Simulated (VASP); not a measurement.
**GW on GaSe**

Aim: the quasiparticle gap of GaSe, and what it costs to get it. The cell has space group P6_3/mmc. The start is a cell from a database of measured crystal structures.

Main program and level: VASP 6.6.1; PBE; plane waves and PAW (Ga_d_GW, Se_GW), in the first sound run; inputs show where later runs differ.

Most raw output is cut from this account.

The database entry behind the starting cell differs from later determinations by our own check (a about 0.4 % short), so it need not match the best structure at ambient conditions.

## 1. The structure

Symmetry: P6_3/mmc, No. 194, hexagonal system. Conventional cell: a = 3.742 Å, b = 3.742 Å, c = 15.919 Å, α = 90.00°, β = 90.00°, γ = 120.00°. Nearest to Ga lie 1 Ga at 2.32 Å and 3 Se at 2.48 Å. Nearest to Se lie 3 Ga at 2.48 Å. Farther neighbours and most contacts between anions are not listed.

## 2. Ground state

The orbitals come from a self-consistent PBE run with a tight EDIFF and a narrow smearing. KPOINTS_OPT adds the bands along a path, which shows whether the mesh holds the band edges.

INCAR

```
SYSTEM = GaSe
PREC = Accurate
ENCUT = 430
EDIFF = 1E-08
NELM = 100
ISMEAR = 0
SIGMA = 0.01
LREAL = .FALSE.
ALGO = Normal
GGA = PE
NBANDS = 47
LORBIT = 11
LWAVE = .TRUE.
LCHARG = .FALSE.
KPAR = 4
```

POSCAR

```
GaSe
1.0
    3.7420000000      0.0000000000      0.0000000000
   -1.8710000000      3.2406670610      0.0000000000
    0.0000000000      0.0000000000     15.9190000000
Ga Se
4 4
Direct
    0.3333333333      0.6666666667      0.1770000000
    0.6666666667      0.3333333333      0.6770000000
    0.3333333333      0.6666666667      0.3230000000
    0.6666666667      0.3333333333      0.8230000000
    0.3333333333      0.6666666667      0.6000000000
    0.6666666667      0.3333333333      0.1000000000
    0.3333333333      0.6666666667      0.9000000000
    0.6666666667      0.3333333333      0.4000000000
```

KPOINTS

```
Automatic mesh
0
Gamma
6 6 1
0 0 0
```

KPOINTS_OPT

```
Line mode
8
Line-mode
Reciprocal
  0.00000000   0.00000000   0.00000000 GAMMA
  0.50000000   0.00000000   0.00000000 M

  0.50000000   0.00000000   0.00000000 M
  0.33333333   0.33333333   0.00000000 K

  0.33333333   0.33333333   0.00000000 K
  0.00000000   0.00000000   0.00000000 GAMMA

  0.00000000   0.00000000   0.00000000 GAMMA
  0.00000000   0.00000000   0.50000000 A

  0.00000000   0.00000000   0.50000000 A
  0.50000000   0.00000000   0.50000000 L

  0.50000000   0.00000000   0.50000000 L
  0.33333333   0.33333333   0.50000000 H

  0.33333333   0.33333333   0.50000000 H
  0.00000000   0.00000000   0.50000000 A

  0.50000000   0.00000000   0.50000000 L
  0.50000000   0.00000000   0.00000000 M

  0.33333333   0.33333333   0.00000000 K
  0.33333333   0.33333333   0.50000000 H
```

The projector-augmented-wave data sets are Ga_d_GW and Se_GW (PBE family, release 64).

Started as:

```
$ mpirun -np 8 vasp_std
```

Elapsed: 62 s, on 8 MPI ranks of Intel Xeon 6975P-C (Granite Rapids), shared host; peak memory 1.9 GiB.

This step gave:

```yaml
free_energy_toten: -29.96 eV
fermi_energy: 3.38 eV
pressure: 3.041 GPa
least_gap_on_mesh_and_path: 1.184 eV
least_direct_gap_on_mesh_and_path: 1.184 eV
```

The highest empty bands on the path are converged less tightly, to about 0.1 eV. Electronic bands along the path, in eV, zero at the valence-band top; v1 is the highest filled band, c1 the lowest empty one:

```tsv
point	v4	v3	v2	v1	c1	c2	c3	c4
Γ	-1.05	-0.91	-0.91	0.00	1.18	2.20	2.48	2.56
0.43 of the way	-1.63	-1.44	-1.21	-0.56	2.11	2.59	2.62	2.67
M	-2.31	-2.14	-2.09	-1.92	1.24	1.29	1.91	2.08
0.43 of the way	-2.53	-2.52	-2.00	-1.92	1.88	1.93	2.04	2.74
K	-2.32	-2.32	-2.16	-2.16	1.34	1.94	2.84	2.84
0.57 of the way	-2.02	-1.87	-1.15	-0.71	2.58	2.92	2.95	3.06
Γ	-1.05	-0.91	-0.91	0.00	1.18	2.20	2.48	2.56
0.57 of the way	-1.00	-0.93	-0.93	-0.38	1.48	2.07	2.49	2.54
A	-0.96	-0.96	-0.87	-0.87	1.82	1.82	2.52	2.52
0.43 of the way	-1.50	-1.50	-0.78	-0.78	2.25	2.25	2.71	2.71
L	-2.21	-2.21	-2.17	-2.17	1.51	1.51	1.73	1.73
0.43 of the way	-2.35	-2.35	-2.06	-2.06	1.95	1.95	2.30	2.30
H	-2.71	-2.71	-1.91	-1.91	1.60	1.60	2.64	2.64
0.43 of the way	-2.50	-2.50	-1.21	-1.21	2.57	2.57	2.96	2.96
A	-0.96	-0.96	-0.87	-0.87	1.82	1.82	2.52	2.52
jump to L	-2.21	-2.21	-2.17	-2.17	1.51	1.51	1.73	1.73
0.43 of the way	-2.25	-2.24	-2.12	-2.02	1.31	1.48	1.75	1.95
M	-2.31	-2.14	-2.09	-1.92	1.24	1.29	1.91	2.08
jump to K	-2.32	-2.32	-2.16	-2.16	1.34	1.94	2.84	2.84
0.43 of the way	-2.49	-2.49	-2.02	-2.02	1.39	1.85	2.75	2.75
H	-2.71	-2.71	-1.91	-1.91	1.60	1.60	2.64	2.64
```

Of the projections kept (Ga, Se), the largest for each band there; the rest of the weight can lie on other orbitals:

```tsv
point	v4	v3	v2	v1	c1	c2	c3	c4
Γ	Se 0.86	Se 0.86	Se 0.86	Se 0.70	Ga 0.51	Se 0.58	Ga 0.63	Ga 0.68
M	Se 0.79	Se 0.82	Se 0.78	Se 0.51	Ga 0.65	Se 0.52	Ga 0.50	Ga 0.57
K	Ga 0.56	Ga 0.56	Se 0.85	Se 0.85	Ga 0.58	Se 0.51	Ga 0.60	Ga 0.60
Γ	Se 0.86	Se 0.86	Se 0.86	Se 0.70	Ga 0.51	Se 0.58	Ga 0.63	Ga 0.68
A	Se 0.85	Se 0.85	Se 0.65	Se 0.65	Se 0.54	Se 0.54	Ga 0.64	Ga 0.64
L	Se 0.53	Se 0.53	Se 0.78	Se 0.78	Ga 0.57	Ga 0.57	Ga 0.55	Ga 0.55
```

The cell has a gap of 1.18 eV on mesh and path and a pressure of +3.0 GPa, which holds the misfit of the given cell and coordinates with this functional, and any error of cutoff, mesh and data sets. Spin-orbit coupling is left out, which can shift or reorder these edges. Forces of up to 1.2 eV/Å remain in these settings.

## 3. Empty bands, functional PBE

ALGO = Exact makes the empty bands from the converged ground state in one step. LOPTICS writes the k-derivatives of the orbitals (WAVEDER), which give the long-wavelength limit of the screening.

INCAR

```
SYSTEM = GaSe
PREC = Accurate
ENCUT = 430
ISMEAR = 0
SIGMA = 0.01
LREAL = .FALSE.
GGA = PE
NBANDS = 728
ALGO = Exact
NELM = 1
LWAVE = .TRUE.
LCHARG = .FALSE.
LOPTICS = .TRUE.
NEDOS = 1000
CSHIFT = 0.1
```

POSCAR is that of step 2.

KPOINTS is that of step 2.

Started as:

```
$ mpirun -np 8 vasp_std
```

The job ended after 1.8 min (8 MPI ranks; peak memory 4.4 GiB).

The gap is read on the k-mesh alone, so it is an upper bound where the band edges lie off the mesh.

A gap read on the k-mesh alone can miss the band edges.

This step gave:

```
gap on the k-mesh              : 1.184 eV
least direct gap on the k-mesh : 1.184 eV
```

WAVECAR now holds 728 bands for 76 electrons. Its independent-particle dielectric tensor has xx, yy, zz = 10.0, 10.0, 11.0 on this mesh, which isn't tested for convergence in mesh or bands and lacks local fields.

## 4. evGW0

This step: evGW0 on PBE; plane waves and PAW (Ga_d_GW, Se_GW) (VASP 6.6.1).

The lowest NBANDSGW levels in G are updated for four passes while W stays fixed, so the result depends less on the starting levels.

INCAR

```
SYSTEM = GaSe
PREC = Accurate
ENCUT = 430
ISMEAR = 0
SIGMA = 0.01
LREAL = .FALSE.
GGA = PE
NBANDS = 728
ALGO = EVGW0
NELMGW = 4
ENCUTGW = 140
NOMEGA = 48
PRECFOCK = Fast
NBANDSGW = 48
LWAVE = .FALSE.
LCHARG = .FALSE.
```

POSCAR is that of step 3.

KPOINTS is that of step 3.

Started as:

```
$ mpirun -np 8 vasp_std
```

Run time: 53 min. Hardware: 8 MPI ranks; peak memory 7.5 GiB.

Numbers from this step:

| Quantity | Value |
| --- | --- |
| quasiparticle gap on the mesh | 2.103 eV |
| smallest direct quasiparticle gap on the mesh | 2.401 eV |
| gap of the starting orbitals on the mesh | 1.184 eV |

QP gap by iteration, by row:

```tsv
iteration	gap (eV)	direct gap (eV)
1	1.976	2.237
2	2.08	2.376
3	2.099	2.397
4	2.103	2.401
```

GW takes the gap from 1.184 to 2.103 eV. The last pass still moved it by +4 meV. Spin-orbit coupling is left out. The value holds for 728 bands, ENCUTGW = 140 eV and this mesh, and isn't shown to be converged in them.

## 5. Orbitals for another starting point

This step: PBE; plane waves and PAW (Ga_d_GW, Se_GW) (VASP 6.6.1).

A hybrid converges faster from good orbitals, so a cheap PBE run writes WAVECAR first.

INCAR

```
SYSTEM = GaSe
PREC = Accurate
ENCUT = 430
EDIFF = 1E-05
NELM = 100
ISMEAR = 0
SIGMA = 0.01
LREAL = .FALSE.
ALGO = Normal
GGA = PE
NBANDS = 47
LORBIT = 11
LWAVE = .TRUE.
LCHARG = .FALSE.
KPAR = 4
NCORE = 2
```

POSCAR is that of step 4.

KPOINTS is that of step 4.

Started as:

```
$ mpirun -np 8 vasp_std
```

The job ended after 6.2 s (8 MPI ranks; peak memory 1.6 GiB).

This step gave:

```yaml
fermi_energy: 3.380 eV
pressure: 3.032 GPa
```

The run ends at a pressure of 3.03 GPa, with forces up to 1.2 eV/Å.

## 6. Another starting point

This step: HSE06; plane waves and PAW (Ga_d_GW, Se_GW) (VASP 6.6.1).

To see how much the result owes to its start, the ground state is made again with HSE06. EDIFF is tight for accurate orbitals, and a narrow smearing avoids fractional occupations.

INCAR

```
SYSTEM = GaSe
PREC = Accurate
ENCUT = 430
EDIFF = 1E-08
NELM = 100
ISMEAR = 0
SIGMA = 0.01
LREAL = .FALSE.
ALGO = Normal
LHFCALC = .TRUE.
AEXX = 0.25
GGA = PE
HFSCREEN = 0.2
LASPH = .TRUE.
NBANDS = 47
PRECFOCK = Fast
LORBIT = 11
LWAVE = .TRUE.
LCHARG = .FALSE.
KPAR = 4
```

POSCAR is that of step 5.

KPOINTS is that of step 5.

The run starts from files that an earlier step left in the folder.

Started as:

```
$ mpirun -np 8 vasp_std
```

Elapsed: 6.2 min, on 8 MPI ranks; peak memory 2.8 GiB; 50 min of CPU time.

The k-mesh is coarse for exact exchange; levels may shift by about 0.1 eV on a finer one. The PAW data sets were made with PBE, which is usual practice but a small mismatch for other functionals.

Numbers from this step:

- free energy (TOTEN): -36.30 eV
- Fermi energy: 2.981 eV
- gap on the k-mesh: 1.942 eV
- least direct gap on the k-mesh: 2.114 eV

## 7. Empty bands, functional HSE06

INCAR

```
SYSTEM = GaSe
PREC = Accurate
ENCUT = 430
ISMEAR = 0
SIGMA = 0.01
LREAL = .FALSE.
LHFCALC = .TRUE.
AEXX = 0.25
GGA = PE
HFSCREEN = 0.2
LASPH = .TRUE.
NBANDS = 728
PRECFOCK = Fast
ALGO = Exact
NELM = 1
LWAVE = .TRUE.
LCHARG = .FALSE.
LOPTICS = .TRUE.
NEDOS = 1000
CSHIFT = 0.1
```

POSCAR is that of step 6.

KPOINTS is that of step 6.

The run starts from files that an earlier step left in the folder.

Started as:

```
$ mpirun -np 8 vasp_std
```

Wall time 27 min (8 MPI ranks); peak memory 7.2 GiB.

## 8. G0W0

This step: G0W0 on HSE06; plane waves and PAW (Ga_d_GW, Se_GW) (VASP 6.6.1).

G0W0 keeps orbitals and screening fixed and shifts each of the lowest NBANDSGW levels once.

INCAR

```
SYSTEM = GaSe
PREC = Accurate
ENCUT = 430
ISMEAR = 0
SIGMA = 0.01
LREAL = .FALSE.
LHFCALC = .TRUE.
AEXX = 0.25
GGA = PE
HFSCREEN = 0.2
LASPH = .TRUE.
NBANDS = 728
PRECFOCK = Fast
ALGO = EVGW0
NELMGW = 1
ENCUTGW = 140
NOMEGA = 48
NBANDSGW = 48
LWAVE = .FALSE.
LCHARG = .FALSE.
```

POSCAR is that of step 7.

KPOINTS is that of step 7.

The WAVECAR or CHGCAR of an earlier step is read.

Started as:

```
$ mpirun -np 8 vasp_std
```

Run time: 8.6 min. Hardware: 8 MPI ranks; peak memory 8.1 GiB.

Numbers from this step:

* quasiparticle gap on the mesh: 2.277 eV
* smallest direct quasiparticle gap on the mesh: 2.683 eV
* gap of the starting orbitals on the mesh: 1.942 eV

GW takes the gap from 1.942 to 2.277 eV. That is +301 meV against the one-shot pass on PBE. The band edges change places after GW: the least gap now runs from band 38 at Γ to band 39 at (0.333, 0.333, 0), while the states that bound the starting gap (band 38 at Γ, band 39 at (0.5, 0, 0)) lie 2.302 eV apart. Spin-orbit coupling is left out. The value holds for 728 bands, ENCUTGW = 140 eV and this mesh, and isn't shown to be converged in them.

## 9. Summary

This step: GW series: evGW0 on PBE, G0W0 on HSE06; plane waves and PAW (VASP 6.6.1).

No new run; the numbers come from the runs before.

Cost is wall time times ranks on a shared host, with the step that makes the empty bands. GW runs:

```tsv
level	bands	ENCUTGW (eV)	NOMEGA	k mesh	starting gap (eV)	quasiparticle gap (eV)	direct gap (eV)	cost (core minutes)
evGW0 on PBE	728	140	48	6x6x1	1.184	2.103	2.401	441.7
G0W0 on HSE06	728	140	48	6x6x1	1.942	2.277	2.683	288.2
```

## 10. Outcome

```yaml
evgw0_on_pbe_728_bands_encutgw_140_ev_nomega_48_mesh_6x6x1: 1.184 → 2.103 eV
g0w0_on_hse06_728_bands_encutgw_140_ev_nomega_48_mesh_6x6x1: 1.942 → 2.277 eV
```

In words: evGW0 gives a quasiparticle gap of 2.103 eV on the mesh, 0.92 eV over the PBE gap on the same mesh. On mesh and path the starting valence top lies at Γ and the conduction bottom at Γ, so the starting gap is direct, while after GW the least gap lies 298 meV under the direct one. Both points lie on the GW mesh. Over the final values of the levels run here the gap spans 2.10 to 2.28 eV. In evGW0 the first pass, which is the one-shot result, gives 1.976 eV and pass 4 gives 2.103 eV; the last pass changed the gap by +4 meV, so the loop is converged. One-shot gaps: 1.976 eV from PBE and 2.277 eV from HSE06. The starting gaps span 0.76 eV and the one-shot gaps 0.30 eV. Bands, response cutoff and mesh weren't tested for convergence. In the run G0W0 on HSE06 with 728 bands, ENCUTGW 140 eV and the 6×6×1 mesh, the band edges change places after GW: the least gap now runs from band 38 at Γ to band 39 at (0.333, 0.333, 0), while the states that bound the starting gap (band 38 at Γ, band 39 at (0.5, 0, 0)) lie 2.302 eV apart. In Ga_d_GW the d shell is in the valence without all the semicore s and p states of the same shell; those stay frozen in the core, and how far that moves the GW gap wasn't tested here. Spin-orbit coupling is left out; with Ga and Se in the cell it can split or shift band edges, by an amount that depends on which atoms form them and isn't tested here. The given cell is kept, although it stands at +3.0 GPa at PBE and ENCUT = 430 eV, which holds the mismatch of the given cell with this functional and any basis-set error. The atoms weren't relaxed and carry forces of up to 1.2 eV/Å at PBE in the first static run, so the numbers belong to the given coordinates, and a relaxation would change them. Not tabulated here, as repeats of values shown or as unfit to read for their mesh, reference level or band range: eps2 curves (empty bands); eps1 curves and static values (empty bands); gaps (empty bands).

[Lines on the potential files, build, host, timing and source positions are cut from VASP's logs without a mark.]

[Logs are printed without paths, hosts, clocks, repeated set-up lines and the standing remarks that a program may print on its own settings, such as how far it seeks lower states.]

[Hosts, paths, dates, database ids (printed as entryN), source tags and the programs' standing remarks are cut or masked in the printed files.]

[Pressures printed for these runs are not shown converged in the cutoff: they can be off by several GPa and have the wrong sign.]

[In band tables of VASP the shares of atoms and orbitals are scaled to a sum of 1 inside the atoms' spheres.]
